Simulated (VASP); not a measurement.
# SbPd3 (Pm-3m) in VASP: single point with r2SCAN

Aim: the single point of SbPd3 with r2SCAN.

All numbers are computed with VASP 6.6.1; they aren't measurements. Logs are shortened: lines on timing, memory, paths and dates and some standing lists are left out, and cuts for length are marked.

### 1 The cell of the first run

It takes space group Pm-3m (No. 221, cubic). The conventional cell has a = 4.027 Å, b = 4.027 Å, c = 4.027 Å, α = 90.00°, β = 90.00°, γ = 90.00°. Within 3.8 Å of Sb (site symmetry m-3m) lie 12 Pd at 2.85 Å. Within 3.8 Å of Pd (site symmetry 4/mmm) lie 4 Sb at 2.85 Å and 8 Pd at 2.85 Å.

### 2 Single point, r2SCAN

Contents of POSCAR:

```
SbPd3
1.0
    4.0265118900      0.0000000000      0.0000000000
    0.0000000000      4.0265118900      0.0000000000
    0.0000000000      0.0000000000      4.0265118900
Sb Pd
1 3
Direct
    0.0000000000      0.0000000000      0.0000000000
    0.0000000000      0.5000000012      0.5000000012
    0.5000000012      0.0000000000      0.5000000012
    0.5000000012      0.5000000012      0.0000000000
```

Contents of INCAR.step1:

```
  PREC = Accurate
  ENCUT = 550
  ISMEAR = 0
  SIGMA = 0.01
  LREAL = False
  LASPH = True
  NELM = 120
  NBANDS = 26
  GGA = PE
  ALGO = Normal
  EDIFF = 1E-5
  LWAVE = True
  LCHARG = False
  GGA_COMPAT = False
```

Contents of INCAR.step2:

```
  PREC = Accurate
  ENCUT = 550
  EDIFF = 1E-6
  ISMEAR = 0
  SIGMA = 0.01
  LREAL = False
  LASPH = True
  NELM = 120
  ALGO = Normal
  ISIF = 2
  LWAVE = False
  LCHARG = False
  METAGGA = R2SCAN
  LMIXTAU = True
  NBANDS = 26
  ISTART = 1
  GGA_COMPAT = False
```

Contents of KPOINTS:

```
Automatic mesh
0
Gamma
  7 7 7
```

Potentials or basis: VASP PAW PBE potentials, release 64 (Sb, Pd).

Command:

```console
> cat potpaw_PBE.64/Sb/POTCAR potpaw_PBE.64/Pd/POTCAR > POTCAR
> cp INCAR.step1 INCAR
> mpirun -np 1 vasp_std > vasp.out
> cp INCAR.step2 INCAR
> mpirun -np 1 vasp_std > vasp.out
```

OUTCAR:

```text
PREC = Accurate
   ENCUT = 550
   EDIFF = 1E-6
   ISMEAR = 0
   LREAL = False
   LASPH = True
   NELM = 120
   ISIF = 2
   METAGGA = R2SCAN
   ISTART = 1

 ion  position               nearest neighbor table
   1  0.000  0.000  0.000-   2 2.85   3 2.85   4 2.85   4 2.85   2 2.85   3 2.85   3 2.85   4 2.85
                             2 2.85   3 2.85   2 2.85   4 2.85
   2  0.000  0.500  0.500-   1 2.85   3 2.85   4 2.85   4 2.85   3 2.85   1 2.85   4 2.85   1 2.85
                             3 2.85   3 2.85   4 2.85   1 2.85
   3  0.500  0.000  0.500-   1 2.85   2 2.85   4 2.85   4 2.85   2 2.85   1 2.85   4 2.85   1 2.85
                             2 2.85   4 2.85   2 2.85   1 2.85
   4  0.500  0.500  0.000-   1 2.85   2 2.85   3 2.85   3 2.85   2 2.85   1 2.85   3 2.85   1 2.85
                             2 2.85   3 2.85   2 2.85   1 2.85

  LATTYP: Found a simple cubic cell.
 ALAT       =     4.0265118900

  Lattice vectors:

 A1 = (   4.0265118900,   0.0000000000,   0.0000000000)
 A2 = (   0.0000000000,   4.0265118900,   0.0000000000)
 A3 = (   0.0000000000,   0.0000000000,   4.0265118900)

Analysis of symmetry for initial positions (statically):
=====================================================================
 Subroutine PRICEL returns:
 Original cell was already a primitive cell.

 Routine SETGRP: Setting up the symmetry group for a
 simple cubic supercell.

 Subroutine GETGRP returns: Found 48 space group operations
 (whereof 48 operations were pure point group operations)
 out of a pool of 48 trial point group operations.

The static configuration has the point symmetry O_h .

Analysis of symmetry for dynamics (positions and initial velocities):
=====================================================================
 Subroutine PRICEL returns:
 Original cell was already a primitive cell.

 Routine SETGRP: Setting up the symmetry group for a
 simple cubic supercell.

 Subroutine GETGRP returns: Found 48 space group operations
 (whereof 48 operations were pure point group operations)
 out of a pool of 48 trial point group operations.

The dynamic configuration has the point symmetry O_h .

 Subroutine INISYM returns: Found 48 space group operations
 (whereof 48 operations are pure point group operations),
 and found     1 'primitive' translations

----------------------------------------------------------------------------------------

                                     Primitive cell

  volume of cell :      65.2810

  direct lattice vectors                    reciprocal lattice vectors
     4.026511890  0.000000000  0.000000000     0.248353917  0.000000000  0.000000000
     0.000000000  4.026511890  0.000000000     0.000000000  0.248353917  0.000000000
     0.000000000  0.000000000  4.026511890     0.000000000  0.000000000  0.248353917

  length of vectors
     4.026511890  4.026511890  4.026511890     0.248353917  0.248353917  0.248353917

  position of ions in fractional coordinates (direct lattice)
     0.000000000  0.000000000  0.000000000
     0.000000000  0.500000001  0.500000001
     0.500000001  0.000000000  0.500000001
     0.500000001  0.500000001  0.000000000

  ion indices of the primitive-cell ions
   primitive index   ion index
                 1           1
                 2           2
                 3           3
                 4           4

----------------------------------------------------------------------------------------

 KPOINTS: Automatic mesh

Automatic generation of k-mesh.
 Grid dimensions read from file:
 generate k-points for:    7    7    7

 Generating k-lattice:

  Cartesian coordinates                     Fractional coordinates (reciprocal lattice)
     0.035479131  0.000000000  0.000000000     0.142857143  0.000000000  0.000000000
     0.000000000  0.035479131  0.000000000     0.000000000  0.142857143  0.000000000
     0.000000000  0.000000000  0.035479131     0.000000000  0.000000000  0.142857143

  Length of vectors
     0.035479131  0.035479131  0.035479131

  Shift w.r.t. Gamma in fractional coordinates (k-lattice)
     0.000000000  0.000000000  0.000000000

 Subroutine IBZKPT returns following result:
 ===========================================

 Found     20 irreducible k-points:

 Following reciprocal coordinates:
            Coordinates               Weight
  0.000000  0.000000  0.000000      1.000000
  0.142857  0.000000  0.000000      6.000000
  0.285714  0.000000  0.000000      6.000000
  0.428571  0.000000  0.000000      6.000000
  0.142857  0.142857  0.000000     12.000000
  0.285714  0.142857  0.000000     24.000000
[... 12 lines left out ...]
  0.428571  0.428571  0.285714     24.000000
  0.428571  0.428571  0.428571      8.000000
   k-points           NKPTS =     20   k-points in BZ     NKDIM =     20   number of bands    NBANDS=     26
   number of dos      NEDOS =    301   number of ions     NIONS =      4
   total plane-waves  NPLWV =  32768
   dimension x,y,z NGX =    32 NGY =   32 NGZ =   32
   dimension x,y,z NGXF=    64 NGYF=   64 NGZF=   64
   ions per type =               1   3
   NGX,Y,Z   is equivalent  to a cutoff of  13.21, 13.21, 13.21 a.u.
   NGXF,Y,Z  is equivalent  to a cutoff of  26.42, 26.42, 26.42 a.u.
 SYSTEM =  unknown system
   PREC   = accura    normal or accurate (medium, high low for compatibility)
   ISTART =      1    job   : 0-new  1-cont  2-samecut
   ICHARG =      0    charge: 1-file 2-atom 10-const
   ISPIN  =      1    spin polarized calculation?
   LNONCOLLINEAR =      F non collinear calculations
   LSORBIT =      F    spin-orbit coupling
   LASPH  =      T    aspherical Exc in radial PAW
   ENCUT  =  550.0 eV  40.42 Ry    6.36 a.u.   7.70  7.70  7.70*2*pi/ulx,y,z
   NELM   =    120;   NELMIN=  2; NELMDL=  0     # of ELM steps
   EDIFF  = 0.1E-05   stopping-criterion for ELM
   LREAL  =      F    real-space projection
   EDIFFG = 0.1E-04   stopping-criterion for IOM
   NSW    =      0    number of steps for IOM
   IBRION =     -1    ionic relax: 0-MD 1-quasi-New 2-CG
   NFREE  =      0    steps in history (QN), initial steepest desc. (CG)
   ISIF   =      2    stress and relaxation
   ISYM   =      2    0-nonsym 1-usesym 2-fastsym
   POTIM  = 0.5000    time-step for ionic-motion
   TEBEG  =    0.0;   TEEND  =   0.0 temperature during run
   PSTRESS=    0.0 pullay stress
   NELECT =      35.0000    total number of electrons
   NUPDOWN=      -1.0000    fix difference up-down
   EMIN   =  10.00;   EMAX   =-10.00  energy-range for DOS
   EFERMI =   0.00;   METHOD = LEGACY
   ISMEAR =     0;   SIGMA  =   0.01  broadening in eV -4-tet -1-fermi 0-gaus
   EFERMI_NEDOS =   21; number of points for ismear=-14 and -15
   IALGO  =     38    algorithm
   IMIX   =      4    mixing-type and parameters
     AMIX     =   0.40;   BMIX     =  1.00
     AMIX_MAG =   1.60;   BMIX_MAG =  1.00
  volume/ion in A,a.u.               =      16.32       110.13
  Fermi-wavevector in a.u.,A,eV,Ry     =   1.329950  2.513240 24.065523  1.768766
  Thomas-Fermi vector in A             =   2.459073
   LORBIT       =      0    0 simple, 1 ext, 2 COOP (PROOUT), +10 PAW based schemes
   METAGGA = R2SCAN    functional components
   LHFCALC =     F    Hartree Fock is set to
   AEXX    =    0.0000 exact exchange contribution
   IVDW    =     0    specifies the selected vdW correction
   LEPSILON=     F    determine dielectric tensor
   LRPA    =     F    only Hartree local field effects (RPA)
 non-spin polarized calculation
 Gauss-broadening in eV      SIGMA  =   0.01
  energy-cutoff  :      550.00
  volume of cell :       65.28
 maximum number of plane-waves:      1935
 NGX is ok and might be reduce to    32
   NGX = 15   NGY = 15   NGZ = 15

 number of electron      34.9999986 magnetization

 Free energy of the ion-electron system (eV)
  ---------------------------------------------------
  ext. energy  EPLUGINS =         0.00000000
  ---------------------------------------------------
  free energy    TOTEN  =       -95.95951207 eV

  energy without entropy =      -95.95938993  energy(sigma->0) =      -95.95945100

 E-fermi :  10.7886     XC(G=0): -13.4532

 val. band max:       10.7619426622   @ k =   0.4286   0.4286   0.1429
 cond. band min:      10.7994531607   @ k =   0.2857   0.2857   0.1429
 fundamental gap:      0.0375104985
 Fermi energy:        10.7886099563

 k-point     1 :       0.0000    0.0000    0.0000
  band No.  band energies     occupation
      1      -1.7145      2.00000
      2       5.0383      2.00000
      3       5.7982      2.00000
      4       5.7982      2.00000
      5       5.9058      2.00000
      6       5.9058      2.00000
[... 18 lines left out ...]
     25      19.0245      0.00000
     26      21.7920      0.00000

 k-point     2 :       0.1429    0.0000    0.0000
  band No.  band energies     occupation
      1      -1.5433      2.00000
      2       5.1533      2.00000
      3       5.5325      2.00000
      4       5.8859      2.00000
      5       5.8859      2.00000
      6       5.9596      2.00000
[... 18 lines left out ...]
     25      19.4694      0.00000
     26      21.0600      0.00000

 k-point     3 :       0.2857    0.0000    0.0000
  band No.  band energies     occupation
      1      -1.0849      2.00000
      2       4.4866      2.00000
      3       5.6143      2.00000
      4       5.7767      2.00000
      5       5.7767      2.00000
      6       6.1166      2.00000
[... 18 lines left out ...]
     25      19.9255      0.00000
     26      20.7632      0.00000

 k-point     4 :       0.4286    0.0000    0.0000
  band No.  band energies     occupation
      1      -0.5880      2.00000
      2       3.5248      2.00000
      3       5.6402      2.00000
      4       5.6402      2.00000
      5       6.0099      2.00000
      6       6.2701      2.00000
[... 18 lines left out ...]
     25      19.2775      0.00000
     26      22.9244      0.00000

 k-point     5 :       0.1429    0.1429    0.0000
  band No.  band energies     occupation
      1      -1.3793      2.00000
      2       5.2321      2.00000
      3       5.5357      2.00000
      4       5.6835      2.00000
      5       5.7741      2.00000
      6       6.0093      2.00000
[... 18 lines left out ...]
     25      20.2623      0.00000
     26      20.5490      0.00000

 k-point     6 :       0.2857    0.1429    0.0000
  band No.  band energies     occupation
      1      -0.9437      2.00000
      2       4.5646      2.00000
      3       5.4745      2.00000
      4       5.6466      2.00000
      5       5.8183      2.00000
      6       6.3272      2.00000
[... 311 lines left out ...]
 k-point    17 :       0.2857    0.2857    0.2857
  band No.  band energies     occupation
      1      -0.2793      2.00000
      2       4.2595      2.00000
      3       5.5464      2.00000
      4       5.5464      2.00000
      5       6.3125      2.00000
      6       6.6246      2.00000
[... 18 lines left out ...]
     25      19.8810      0.00000
     26      20.1971      0.00000

 k-point    18 :       0.4286    0.2857    0.2857
  band No.  band energies     occupation
      1      -0.0986      2.00000
      2       4.4397      2.00000
      3       5.0103      2.00000
      4       5.9988      2.00000
      5       6.3872      2.00000
      6       6.5316      2.00000
[... 18 lines left out ...]
     25      20.3429      0.00000
     26      22.2891      0.00000

 k-point    19 :       0.4286    0.4286    0.2857
  band No.  band energies     occupation
      1      -0.0422      2.00000
      2       4.8357      2.00000
      3       5.2121      2.00000
      4       5.9409      2.00000
      5       6.2294      2.00000
      6       6.5574      2.00000
[... 18 lines left out ...]
     25      22.5533      0.00000
     26      22.9488      0.00000

 k-point    20 :       0.4286    0.4286    0.4286
  band No.  band energies     occupation
      1      -0.0922      2.00000
      2       5.3369      2.00000
      3       5.7520      2.00000
      4       5.7520      2.00000
      5       6.5498      2.00000
      6       6.5865      2.00000
[... 18 lines left out ...]
     25      22.9000      0.00000
     26      23.3205      0.00000

------------------------ aborting loop because EDIFF is reached ----------------------------------------

  FORCE on cell =-STRESS in cart. coord.  units (eV):
  Direction    XX          YY          ZZ          XY          YZ          ZX
  --------------------------------------------------------------------------------------
  -------------------------------------------------------------------------------------
  Total       -0.1214790     -0.1214790     -0.1214790      0.0000000      0.0000000     -0.0000000
  in kB       -2.9814315     -2.9814315     -2.9814315      0.0000000      0.0000000     -0.0000000
  external PRESSURE =      -2.9814315 kB  Pullay stress =       0.0000000 kB

 VOLUME and BASIS-vectors are now :
 -----------------------------------------------------------------------------
  energy-cutoff  :      550.00
  volume of cell :       65.28
      direct lattice vectors                 reciprocal lattice vectors
     4.026511890  0.000000000  0.000000000     0.248353917  0.000000000  0.000000000
     0.000000000  4.026511890  0.000000000     0.000000000  0.248353917  0.000000000
     0.000000000  0.000000000  4.026511890     0.000000000  0.000000000  0.248353917

 POSITION                                       TOTAL-FORCE (eV/Angst)
 -----------------------------------------------------------------------------------
      0.00000      0.00000      0.00000         0.000000      0.000000      0.000000
      0.00000      2.01326      2.01326         0.000000      0.000000      0.000000
      2.01326      0.00000      2.01326         0.000000      0.000000      0.000000
      2.01326      2.01326      0.00000         0.000000      0.000000      0.000000
 -----------------------------------------------------------------------------------
    total drift:                               -0.000003     -0.000003     -0.000003

  FREE ENERGIE OF THE ION-ELECTRON SYSTEM (eV)
  ---------------------------------------------------
  free  energy   TOTEN  =       -95.9595120689 eV

  energy  without entropy=      -95.9593899264  energy(sigma->0) =      -95.95945100
```

Wall time 84 s (1 thread of Intel Xeon (Emerald Rapids), shared host); peak memory 0.2 GiB.

Results:

```
Free energy            : -95.9595 eV
Pressure               : -0.3 GPa
Band gap on the k mesh : zero (an odd number of electrons rules out a gap without spin polarisation)
```

Levels at points of the mesh, in eV from the Fermi level:
| k point | band 13 | band 14 | band 15 | band 16 | band 17 | band 18 | band 19 | band 20 | band 21 | band 22 |
| --- | --- | --- | --- | --- | --- | --- | --- | --- | --- | --- |
| (0.00, 0.00, 0.00) | -1.98 | -1.52 | -1.52 | -1.03 | -0.53 | -0.53 | -0.53 | 1.98 | 6.69 | 6.69 |

Caveat: the PAW data sets were made with another functional, which shifts forces and pressure a little; spin-orbit coupling is left out, which moves the levels of the heavy elements.

The gap in the log of VASP goes by the Fermi energy; the results here count the filled bands.